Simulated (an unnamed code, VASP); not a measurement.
# Cross-check of ScIr3C between VASP and the unnamed code

One calculation is typed for both programs; each brings its own data sets. How far apart do they land? The cell is taken from a series of runs on this material, whose earlier steps may have relaxed, scaled, displaced or heated it; both programs get it as it stands.

Main program and level: unnamed code; plane waves, with VASP 6.6.1 beside it; PBEsol.

### 1. The structure

The structure is tetragonal, space group P4mm (No. 99). Conventional cell: a = 3.928 Å, b = 3.928 Å, c = 6.140 Å, α = 90.00°, β = 90.00°, γ = 90.00°. Nearest to Sc lie 1 Ir at 2.33 Å. Nearest to Ir lie 2 C at 1.98 Å. Nearest to Ir lie 1 Sc at 2.33 Å. Nearest to C lie 4 Ir at 1.98 Å. Farther neighbours are not listed.

### 2. VASP: zone-centre phonons, PBEsol

Second derivatives magnify differences that forces hide, and they need a tight electronic threshold.

Lines of VASP's logs that name or quote its potential files are left out.

INCAR reads:

```
SYSTEM = ScIr3C
PREC = Accurate
ENCUT = 600
EDIFF = 1E-08
NELM = 120
ISMEAR = 1
SIGMA = 0.2
LREAL = .FALSE.
ALGO = Normal
GGA = PS
NBANDS = 27
LASPH = .TRUE.
LORBIT = 11
LWAVE = .FALSE.
LCHARG = .FALSE.
ISIF = 2
IBRION = 8
GGA_COMPAT = .FALSE.
KPAR = 2
```

POSCAR reads:

```
ScIr3C
1.0
    3.9281442248      0.0000000000      0.0000000000
    0.0000000000      3.9281442248      0.0000000000
    0.0000000000      0.0000000000      6.1401411953
Sc Ir C
1 3 1
Direct
    0.0000000000      0.0000000000      0.1427414251
    0.5000000000      0.0000000000      0.8076593866
    0.0000000000      0.0000000000      0.5216052936
    0.0000000000      0.5000000000      0.8076593866
    0.5000000000      0.5000000000      0.8437131932
```

KPOINTS reads:

```
Automatic mesh
0
Gamma
10 10 6
0 0 0
```

PAW data sets: Sc_sv, Ir and C (PBE family, release 64).

The run is started by

```bash
$ mpirun -np 2 vasp_std
```

Numbers of over 12 decimals in the logs are rounded to 6 here.

Log:

```text
[banner, memory and clock lines left out]
running    2 mpi-ranks, on    1 nodes
 distrk:  each k-point on    1 cores,    2 groups
 distr:  one band on    1 cores,    1 groups

 POSCAR found type information on POSCAR ScIrC
 POSCAR found :  3 types and       5 ions
|                                                                             |
|               ----> ADVICE to this user running VASP <----                  |
|                                                                             |
|     You enforced a specific xc type in the INCAR file but a different       |
|     [... a line on the potential file left out ...]
|     I HOPE YOU KNOW WHAT YOU ARE DOING!                                     |
|                                                                             |

 LDA part: xc-table for (Slater+PW92), standard interpolation
 POSCAR, INCAR and KPOINTS ok, starting setup
 FFT: planning ... GRIDC
 FFT: planning ... GRID_SOFT
 FFT: planning ... GRID
 WAVECAR not read
 entering main loop
       N       E                     dE             d eps       ncg     rms          rms(c)
DAV:   1     0.527058149154E+03    0.52706E+03   -0.20659E+04  4536   0.174E+03
DAV:   2     0.186191915014E+02   -0.50844E+03   -0.49758E+03  4560   0.510E+02
DAV:   3    -0.419160766874E+02   -0.60535E+02   -0.58126E+02  7583   0.164E+02
DAV:   4    -0.458612524983E+02   -0.39452E+01   -0.38689E+01  7416   0.467E+01
DAV:   5    -0.459622793168E+02   -0.10103E+00   -0.99995E-01  6617   0.604E+00    0.330E+01
DAV:   6    -0.434447552546E+02    0.25175E+01   -0.20966E+01  8277   0.416E+01    0.131E+01
DAV:   7    -0.436867084273E+02   -0.24195E+00   -0.21894E+01  7642   0.354E+01    0.917E+00
DAV:   8    -0.425168086623E+02    0.11699E+01   -0.49327E+00  8197   0.233E+01    0.385E+00
DAV:   9    -0.424884311315E+02    0.28378E-01   -0.52286E-01  7053   0.552E+00    0.155E+00
DAV:  10    -0.424755499512E+02    0.12881E-01   -0.80413E-02  7640   0.233E+00    0.826E-01
DAV:  11    -0.424732783828E+02    0.22716E-02   -0.30139E-02  7837   0.147E+00    0.349E-01
DAV:  12    -0.424720197506E+02    0.12586E-02   -0.65826E-03  7269   0.658E-01    0.126E-01
DAV:  13    -0.424720476620E+02   -0.27911E-04   -0.64923E-04  5989   0.150E-01    0.350E-02
DAV:  14    -0.424720342929E+02    0.13369E-04   -0.11093E-04  7565   0.935E-02    0.110E-02
DAV:  15    -0.424720360049E+02   -0.17120E-05   -0.11239E-05  6068   0.254E-02    0.396E-03
DAV:  16    -0.424720361658E+02   -0.16090E-06   -0.89265E-07  6768   0.815E-03    0.211E-03
DAV:  17    -0.424720361878E+02   -0.22034E-07   -0.19335E-07  7466   0.411E-03    0.679E-04
DAV:  18    -0.424720361957E+02   -0.78867E-08   -0.56896E-08  5133   0.215E-03
   1 F= -.42472036E+02 E0= -.42472427E+02  d E =0.117350E-02
 Linear response reoptimize wavefunctions to high precision
DAV:   1    -0.424720362083E+02   -0.12594E-07   -0.61762E-09  4077   0.898E-04
DAV:   2    -0.424720362085E+02   -0.14234E-09   -0.89283E-10  3036   0.355E-04
DAV:   3    -0.424720362084E+02    0.63665E-11   -0.36475E-10  3031   0.228E-04
 Linear response DOF=           9
 Linear response progress:
  Degree of freedom:   1/  9
       N       E                     dE             d eps       ncg     rms          rms(c)
RMM:   1    -0.773570897213E+00   -0.77357E+00   -0.67397E+01 11028   0.104E+02
RMM:   2    -0.763582608362E+00    0.99883E-02   -0.25233E-01 15007   0.338E+00    0.128E-01
RMM:   3    -0.765492501893E+00   -0.19099E-02   -0.19094E-02 17433   0.762E-01    0.511E-02
RMM:   4    -0.765118471842E+00    0.37403E-03   -0.24537E-03 21982   0.230E-01    0.342E-02
RMM:   5    -0.765198773027E+00   -0.80301E-04   -0.27993E-04 22441   0.790E-02    0.111E-02
RMM:   6    -0.765294746248E+00   -0.95973E-04   -0.78336E-05 23929   0.319E-02    0.328E-03
RMM:   7    -0.765330475919E+00   -0.35730E-04   -0.34443E-05 21589   0.154E-02    0.239E-03
RMM:   8    -0.765372515038E+00   -0.42039E-04   -0.17759E-05 21475   0.909E-03    0.687E-04
RMM:   9    -0.765379369203E+00   -0.68542E-05   -0.94951E-06 24142   0.530E-03    0.488E-04
RMM:  10    -0.765388487510E+00   -0.91183E-05   -0.58564E-06 21990   0.377E-03    0.235E-04
RMM:  11    -0.765391801825E+00   -0.33143E-05   -0.35360E-06 23604   0.265E-03    0.105E-04
RMM:  12    -0.765392064064E+00   -0.26224E-06   -0.20693E-06 22455   0.207E-03    0.810E-05
RMM:  13    -0.765392236059E+00   -0.17199E-06   -0.13113E-06 23044   0.170E-03    0.494E-05
RMM:  14    -0.765392424118E+00   -0.18806E-06   -0.81556E-07 23437   0.149E-03    0.243E-05
RMM:  15    -0.765392631692E+00   -0.20757E-06   -0.64597E-07 24144   0.132E-03    0.145E-05
RMM:  16    -0.765392692545E+00   -0.60853E-07   -0.36333E-07 23818   0.121E-03    0.633E-06
RMM:  17    -0.765392720174E+00   -0.27629E-07   -0.28852E-07 24926   0.113E-03    0.756E-06
[...]
RMM:   3    -0.207965232769E+00   -0.15868E-03   -0.37441E-03 12242   0.411E-01    0.172E-01
RMM:   4    -0.207904889579E+00    0.60343E-04   -0.69681E-04  9742   0.264E-01    0.104E-01
RMM:   5    -0.208347711326E+00   -0.44282E-03   -0.80769E-04 13811   0.175E-01    0.362E-02
RMM:   6    -0.208463310186E+00   -0.11560E-03   -0.20379E-04 14027   0.837E-02    0.176E-02
RMM:   7    -0.208453641193E+00    0.96690E-05   -0.58443E-05 15455   0.336E-02    0.109E-02
[...]
RMM:  15    -0.200787477478E+00    0.18247E-08   -0.33167E-07 23852   0.805E-04    0.912E-06
RMM:  16    -0.200787471075E+00    0.64033E-08   -0.32631E-07 23760   0.813E-04    0.833E-06
RMM:  17    -0.200787469906E+00    0.11686E-08   -0.33101E-07 24185   0.812E-04    0.690E-06
RMM:  18    -0.200787469430E+00    0.47681E-09   -0.32245E-07 23984   0.815E-04    0.703E-06
RMM:  19    -0.200787469595E+00   -0.16514E-09   -0.33797E-07 24150   0.814E-04    0.665E-06
RMM:  20    -0.200787469090E+00    0.50521E-09   -0.31955E-07 23922   0.816E-04    0.658E-06
 first order change of Fermi-energy  -0.10826E-03
 force on displaced ion       3 direction 1 :  -5.294   0.000   0.006
 Linear response progress:
  Degree of freedom:   7/  9
       N       E                     dE             d eps       ncg     rms          rms(c)
RMM:   1    -0.214415864910E+00   -0.21442E+00   -0.17135E-01  9788   0.348E+00
RMM:   2    -0.211298625525E+00    0.31172E-02   -0.70586E-03  6256   0.694E-01    0.359E-01
RMM:   3    -0.211313719293E+00   -0.15094E-04   -0.41047E-03  6842   0.523E-01    0.236E-01
RMM:   4    -0.211170660763E+00    0.14306E-03   -0.80640E-04  5533   0.288E-01    0.136E-01
RMM:   5    -0.211304911883E+00   -0.13425E-03   -0.41488E-04  6755   0.166E-01    0.710E-02
RMM:   6    -0.211388332229E+00   -0.83420E-04   -0.23770E-04  7704   0.919E-02    0.218E-02
RMM:   7    -0.211450484386E+00   -0.62152E-04   -0.93555E-05  8232   0.432E-02    0.670E-03
RMM:   8    -0.211458413196E+00   -0.79288E-05   -0.21894E-05  7632   0.222E-02    0.503E-03
RMM:   9    -0.211469886610E+00   -0.11473E-04   -0.65526E-06  8318   0.104E-02    0.171E-03
RMM:  10    -0.211471541639E+00   -0.16550E-05   -0.16251E-06  8783   0.477E-03    0.526E-04
RMM:  11    -0.211472946150E+00   -0.14045E-05   -0.55350E-07  9349   0.209E-03    0.223E-04
RMM:  12    -0.211473371318E+00   -0.42517E-06   -0.37714E-07  9109   0.113E-03    0.107E-04
RMM:  13    -0.211473625684E+00   -0.25437E-06   -0.35931E-07  9056   0.937E-04    0.553E-05
RMM:  14    -0.211473569197E+00    0.56486E-07   -0.35802E-07  9707   0.856E-04    0.230E-05
RMM:  15    -0.211473618493E+00   -0.49295E-07   -0.36027E-07  9168   0.863E-04    0.222E-05
RMM:  16    -0.211473600236E+00    0.18257E-07   -0.36060E-07  9769   0.854E-04    0.877E-06
RMM:  17    -0.211473605590E+00   -0.53546E-08   -0.35996E-07 10336   0.860E-04    0.106E-05
RMM:  18    -0.211473607636E+00   -0.20456E-08   -0.36065E-07 10205   0.859E-04    0.701E-06
RMM:  19    -0.211473610713E+00   -0.30773E-08   -0.36001E-07 10539   0.865E-04    0.854E-06
RMM:  20    -0.211473609725E+00    0.98783E-09   -0.35958E-07 10167   0.866E-04    0.687E-06
RMM:  21    -0.211473610524E+00   -0.79919E-09   -0.36063E-07 10395   0.866E-04    0.789E-06
 first order change of Fermi-energy   0.14490E+01
 force on displaced ion       3 direction 3 :   0.000  -0.000 -16.679
 Linear response progress:
  Degree of freedom:   8/  9
       N       E                     dE             d eps       ncg     rms          rms(c)
RMM:   1    -0.128121556402E+00   -0.12812E+00    0.99628E-02 24413   0.177E+00
RMM:   2    -0.124684486901E+00    0.34371E-02   -0.11449E-02 17473   0.669E-01    0.209E-01
RMM:   3    -0.125260334299E+00   -0.57585E-03   -0.38656E-03 18482   0.288E-01    0.105E-01
RMM:   4    -0.125976806158E+00   -0.71647E-03   -0.96973E-04 19330   0.138E-01    0.259E-02
RMM:   5    -0.126057911799E+00   -0.81106E-04   -0.94845E-05 19899   0.472E-02    0.956E-03
RMM:   6    -0.126097607111E+00   -0.39695E-04   -0.16526E-05 21143   0.186E-02    0.356E-03
RMM:   7    -0.126094086494E+00    0.35206E-05   -0.13692E-06 17842   0.761E-03    0.184E-03
RMM:   8    -0.126083944783E+00    0.10142E-04   -0.11067E-06 21013   0.408E-03    0.755E-04
RMM:   9    -0.126086147179E+00   -0.22024E-05   -0.25510E-07 20284   0.183E-03    0.334E-04
RMM:  10    -0.126087629855E+00   -0.14827E-05   -0.20908E-07 21626   0.985E-04    0.184E-04
RMM:  11    -0.126088361699E+00   -0.73184E-06   -0.19743E-07 20618   0.717E-04    0.837E-05
RMM:  12    -0.126088814561E+00   -0.45286E-06   -0.20072E-07 21873   0.607E-04    0.273E-05
RMM:  13    -0.126088797960E+00    0.16601E-07   -0.20453E-07 22276   0.587E-04    0.139E-05
RMM:  14    -0.126088844896E+00   -0.46936E-07   -0.20611E-07 22740   0.571E-04    0.730E-06
RMM:  15    -0.126088855848E+00   -0.10952E-07   -0.20680E-07 23582   0.580E-04    0.363E-06
RMM:  16    -0.126088854551E+00    0.12974E-08   -0.21741E-07 23887   0.578E-04    0.327E-06
RMM:  17    -0.126088850532E+00    0.40188E-08   -0.21326E-07 23447   0.582E-04    0.264E-06
RMM:  18    -0.126088848509E+00    0.20223E-08   -0.21550E-07 23582   0.583E-04    0.219E-06
RMM:  19    -0.126088847652E+00    0.85739E-09   -0.21384E-07 22656   0.584E-04    0.218E-06
RMM:  20    -0.126088847549E+00    0.10304E-09   -0.20777E-07 23153   0.584E-04    0.216E-06
RMM:  21    -0.126088847529E+00    0.20175E-10   -0.21100E-07 22847   0.584E-04    0.197E-06
 first order change of Fermi-energy   0.13737E-03
 force on displaced ion       5 direction 1 : -16.100   0.000  -0.001
 Linear response progress:
  Degree of freedom:   9/  9
       N       E                     dE             d eps       ncg     rms          rms(c)
RMM:   1    -0.117878781095E+00   -0.11788E+00   -0.23071E-04 10217   0.141E+00
RMM:   2    -0.111173929821E+00    0.67049E-02   -0.62832E-03  7120   0.558E-01    0.174E-01
RMM:   3    -0.111363810296E+00   -0.18988E-03   -0.14391E-03  7841   0.215E-01    0.101E-01
RMM:   4    -0.111501504742E+00   -0.13769E-03   -0.29666E-04  6339   0.146E-01    0.644E-02
RMM:   5    -0.111534933812E+00   -0.33429E-04   -0.10873E-04  6433   0.923E-02    0.138E-02
RMM:   6    -0.111496398757E+00    0.38535E-04   -0.75935E-05  8205   0.407E-02    0.799E-03
RMM:   7    -0.111456504225E+00    0.39895E-04   -0.16117E-05  8946   0.148E-02    0.398E-03
RMM:   8    -0.111432733517E+00    0.23771E-04   -0.19767E-06  8338   0.712E-03    0.132E-03
RMM:   9    -0.111431283558E+00    0.14500E-05   -0.55398E-07  8978   0.326E-03    0.383E-04
RMM:  10    -0.111432577500E+00   -0.12939E-05   -0.10834E-07  9679   0.123E-03    0.189E-04
RMM:  11    -0.111432967527E+00   -0.39003E-06   -0.51083E-08  9104   0.605E-04    0.616E-05
RMM:  12    -0.111433364037E+00   -0.39651E-06   -0.52050E-08  9126   0.459E-04    0.273E-05
RMM:  13    -0.111433361785E+00    0.22517E-08   -0.54080E-08  9561   0.439E-04    0.128E-05
 first order change of Fermi-energy   0.17192E+00
 force on displaced ion       5 direction 3 :  -0.000  -0.000  -2.161
 Linear response finished
```

(Continued in part 2 of 3.)

[Lines on the potential files, build, host, timing and source positions are cut from VASP's logs without a mark.]

[Logs are printed without paths, hosts, clocks, repeated set-up lines and the standing remarks that a program may print on its own settings, such as how far it seeks lower states.]

[Hosts, paths, dates, database ids (printed as entryN), source tags and the programs' standing remarks are cut or masked in the printed files.]

[VASP runs that did not converge can be left out without a line of their own.]
